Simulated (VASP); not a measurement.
# Ga2Cu (P2/m) in VASP: single point with PBEsol

Aim: the single point of Ga2Cu with PBEsol.

Program: VASP 6.6.1. These are calculated values, not measurements. Logs are shortened: lines on timing, memory, paths and dates and some standing lists are left out, and cuts for length are marked.

## Step 1: The cell of the first run

The structure is monoclinic, space group P2/m (No. 10). Conventional cell: a = 2.804 Å, b = 2.804 Å, c = 5.766 Å, α = 90.00°, β = 95.14°, γ = 90.00°. Ga (site symmetry m) has 7 Ga at 2.51 to 3.35 Å and 4 Cu at 2.57 to 2.58 Å within 3.4 Å. Within 3.4 Å of Cu (site symmetry 2/m) lie 8 Ga at 2.57 to 2.58 Å and 4 Cu at 2.80 Å.

## Step 2: Single point, PBEsol (shear of c along a, cell held: +9.0 %, then relaxed in part)

Input file INCAR:

```
ALGO = Fast
EDIFF = 1E-6
ENCUT = 520
GGA = PS
ISIF = 2
ISMEAR = 0
LASPH = True
LCHARG = False
LREAL = False
LWAVE = False
NBANDS = 26
NELM = 80
PREC = Accurate
SIGMA = 0.1
```

Input file KPOINTS:

```
k-points
0
Gamma
  16 16 8
```

Input file POSCAR:

```
Ga2Cu
1.0
    2.8040580216      0.0000000000      0.0000000000
    0.0000000000      2.8040580216      0.0000000000
    0.5168309066      0.0000000000      5.7425656288
Ga Cu
2 1
Direct
    0.4448169433      0.5000000000      0.2861099701
    0.5551830567      0.5000000000      0.7138900299
    0.0000000000      0.0000000000      0.0000000000
```

Potentials or basis: VASP PAW PBE potentials, release 64 (Ga_d, Cu).

Command:

```console
cat potpaw_PBE.64/Ga_d/POTCAR potpaw_PBE.64/Cu/POTCAR > POTCAR
mpirun -np 1 vasp_std > vasp.out
```

OUTCAR:

```text
EDIFF = 1E-6
   ENCUT = 520
   GGA = PS
   ISIF = 2
   ISMEAR = 0
   LASPH = True
   LREAL = False
   NELM = 80
   PREC = Accurate

 ion  position               nearest neighbor table
   1  0.445  0.500  0.286-   2 2.51   3 2.57   3 2.57   3 2.58   3 2.58
   2  0.555  0.500  0.714-   1 2.51   3 2.57   3 2.57   3 2.58   3 2.58
   3  0.000  0.000  0.000-   1 2.57   2 2.57   1 2.57   2 2.57   2 2.58   2 2.58   1 2.58   1 2.58

  LATTYP: Found a simple monoclinic cell.
 ALAT       =     2.8040580216
 B/A-ratio  =     1.0000000000
 C/A-ratio  =     2.0562256803
 COS(beta)  =    -0.0896376995

  Lattice vectors:

 A1 = (   2.8040580216,   0.0000000000,   0.0000000000)
 A2 = (   0.0000000000,  -2.8040580216,   0.0000000000)
 A3 = (  -0.5168309066,   0.0000000000,  -5.7425656288)

Analysis of symmetry for initial positions (statically):
=====================================================================
 Subroutine PRICEL returns:
 Original cell was already a primitive cell.

 Routine SETGRP: Setting up the symmetry group for a
 simple monoclinic supercell.

 Subroutine GETGRP returns: Found  4 space group operations
 (whereof  4 operations were pure point group operations)
 out of a pool of  4 trial point group operations.

The static configuration has the point symmetry C_2h.

Analysis of symmetry for dynamics (positions and initial velocities):
=====================================================================
 Subroutine PRICEL returns:
 Original cell was already a primitive cell.

 Routine SETGRP: Setting up the symmetry group for a
 simple monoclinic supercell.

 Subroutine GETGRP returns: Found  4 space group operations
 (whereof  4 operations were pure point group operations)
 out of a pool of  4 trial point group operations.

The dynamic configuration has the point symmetry C_2h.

 Subroutine INISYM returns: Found  4 space group operations
 (whereof  4 operations are pure point group operations),
 and found     1 'primitive' translations

----------------------------------------------------------------------------------------

                                     Primitive cell
[... 86 lines left out ...]
   ICHARG =      2    charge: 1-file 2-atom 10-const
   ISPIN  =      1    spin polarized calculation?
   LNONCOLLINEAR =      F non collinear calculations
   LSORBIT =      F    spin-orbit coupling
   LASPH  =      T    aspherical Exc in radial PAW
   ENCUT  =  520.0 eV  38.22 Ry    6.18 a.u.   5.21  5.21 10.72*2*pi/ulx,y,z
   NELM   =     80;   NELMIN=  2; NELMDL= -5     # of ELM steps
   EDIFF  = 0.1E-05   stopping-criterion for ELM
   LREAL  =      F    real-space projection
   EDIFFG = 0.1E-04   stopping-criterion for IOM
   NSW    =      0    number of steps for IOM
   IBRION =     -1    ionic relax: 0-MD 1-quasi-New 2-CG
   NFREE  =      0    steps in history (QN), initial steepest desc. (CG)
   ISIF   =      2    stress and relaxation
   ISYM   =      2    0-nonsym 1-usesym 2-fastsym
   POTIM  = 0.5000    time-step for ionic-motion
   TEBEG  =    0.0;   TEEND  =   0.0 temperature during run
   PSTRESS=    0.0 pullay stress
   NELECT =      37.0000    total number of electrons
   NUPDOWN=      -1.0000    fix difference up-down
   EMIN   =  10.00;   EMAX   =-10.00  energy-range for DOS
   EFERMI =   0.00;   METHOD = LEGACY
   ISMEAR =     0;   SIGMA  =   0.10  broadening in eV -4-tet -1-fermi 0-gaus
   EFERMI_NEDOS =   21; number of points for ismear=-14 and -15
   IALGO  =     68    algorithm
   IMIX   =      4    mixing-type and parameters
     AMIX     =   0.40;   BMIX     =  1.00
     AMIX_MAG =   1.60;   BMIX_MAG =  1.00
  volume/ion in A,a.u.               =      15.05       101.57
  Fermi-wavevector in a.u.,A,eV,Ry     =   1.531965  2.894993 31.931728  2.346916
  Thomas-Fermi vector in A             =   2.639236
   LORBIT       =      0    0 simple, 1 ext, 2 COOP (PROOUT), +10 PAW based schemes
   GGA     = PS    functional components
   LHFCALC =     F    Hartree Fock is set to
   AEXX    =    0.0000 exact exchange contribution
   IVDW    =     0    specifies the selected vdW correction
   LEPSILON=     F    determine dielectric tensor
   LRPA    =     F    only Hartree local field effects (RPA)
 non-spin polarized calculation
 RMM-DIIS sequential band-by-band and
 Gauss-broadening in eV      SIGMA  =   0.10
  energy-cutoff  :      520.00
  volume of cell :       45.15
 maximum number of plane-waves:      1237
 NGX is ok and might be reduce to    24
   NGX = 11   NGY = 11   NGZ = 21

 number of electron      36.9999992 magnetization

 Free energy of the ion-electron system (eV)
  ---------------------------------------------------
  ext. energy  EPLUGINS =         0.00000000
  ---------------------------------------------------
  free energy    TOTEN  =       -11.28569771 eV

  energy without entropy =      -11.28129949  energy(sigma->0) =      -11.28349860

 E-fermi :   6.8598     XC(G=0): -12.0255

 val. band max:        6.8565334240   @ k =   0.3750   0.3125   0.2500
 cond. band min:       6.8642504864   @ k =   0.3125   0.0625   0.3750
 fundamental gap:      0.0077170624
 Fermi energy:         6.8598026116

 k-point     1 :       0.0000    0.0000    0.0000
  band No.  band energies     occupation
      1      -8.3400      2.00000
      2      -8.3184      2.00000
      3      -8.2941      2.00000
      4      -8.0894      2.00000
      5      -8.0326      2.00000
      6      -7.9413      2.00000
[... 685 lines left out ...]
     25      18.0288      0.00000
     26      19.2184      0.00000

 [... further k-points ...]

------------------------ aborting loop because EDIFF is reached ----------------------------------------

  FORCE on cell =-STRESS in cart. coord.  units (eV):
  Direction    XX          YY          ZZ          XY          YZ          ZX
  --------------------------------------------------------------------------------------
  -------------------------------------------------------------------------------------
  Total       -0.1040488     -0.0795622      0.0223064      0.0000000      0.0000000     -0.7847656
  in kB       -3.6920497     -2.8231720      0.7915177      0.0000000      0.0000000    -27.8464995
  external PRESSURE =      -1.9079014 kB  Pullay stress =       0.0000000 kB

 VOLUME and BASIS-vectors are now :
 -----------------------------------------------------------------------------
  energy-cutoff  :      520.00
  volume of cell :       45.15
      direct lattice vectors                 reciprocal lattice vectors
     2.804058022  0.000000000  0.000000000     0.356626001  0.000000000 -0.032096340
     0.000000000  2.804058022  0.000000000     0.000000000  0.356626001  0.000000000
     0.516830907  0.000000000  5.742565629     0.000000000  0.000000000  0.174138193

 POSITION                                       TOTAL-FORCE (eV/Angst)
 -----------------------------------------------------------------------------------
      1.39516      1.40203      1.64301        -0.005039      0.000000      0.021313
      1.92573      1.40203      4.09956         0.005039      0.000000     -0.021313
      0.00000      0.00000      0.00000         0.000000      0.000000     -0.000000
 -----------------------------------------------------------------------------------
    total drift:                                0.000000      0.000000     -0.000000

  FREE ENERGIE OF THE ION-ELECTRON SYSTEM (eV)
  ---------------------------------------------------
  free  energy   TOTEN  =       -11.2856977100 eV

  energy  without entropy=      -11.2812994937  energy(sigma->0) =      -11.28349860
```

Wall time 4.6 min (1 thread of Intel Xeon 6975P-C (Granite Rapids), shared host); peak memory 0.67 GiB.

Results:

| Item | Value |
| --- | --- |
| Free energy | -11.2857 eV |
| Pressure | -0.2 GPa |
| Largest force | 0.022 eV/Å |
| Band gap on the k mesh | zero (an odd number of electrons rules out a gap without spin polarisation) |

Forces in eV/Å, atoms in the order of the input:
```
Ga  -0.005  0.000  0.021
Ga   0.005  0.000 -0.021
Cu   0.000  0.000  0.000
```

Caveat: the cell differs from its parent crystal (shear of c along a, cell held: +9.0 %, then relaxed in part); the PAW data sets were made with another functional, which shifts forces and pressure a little.
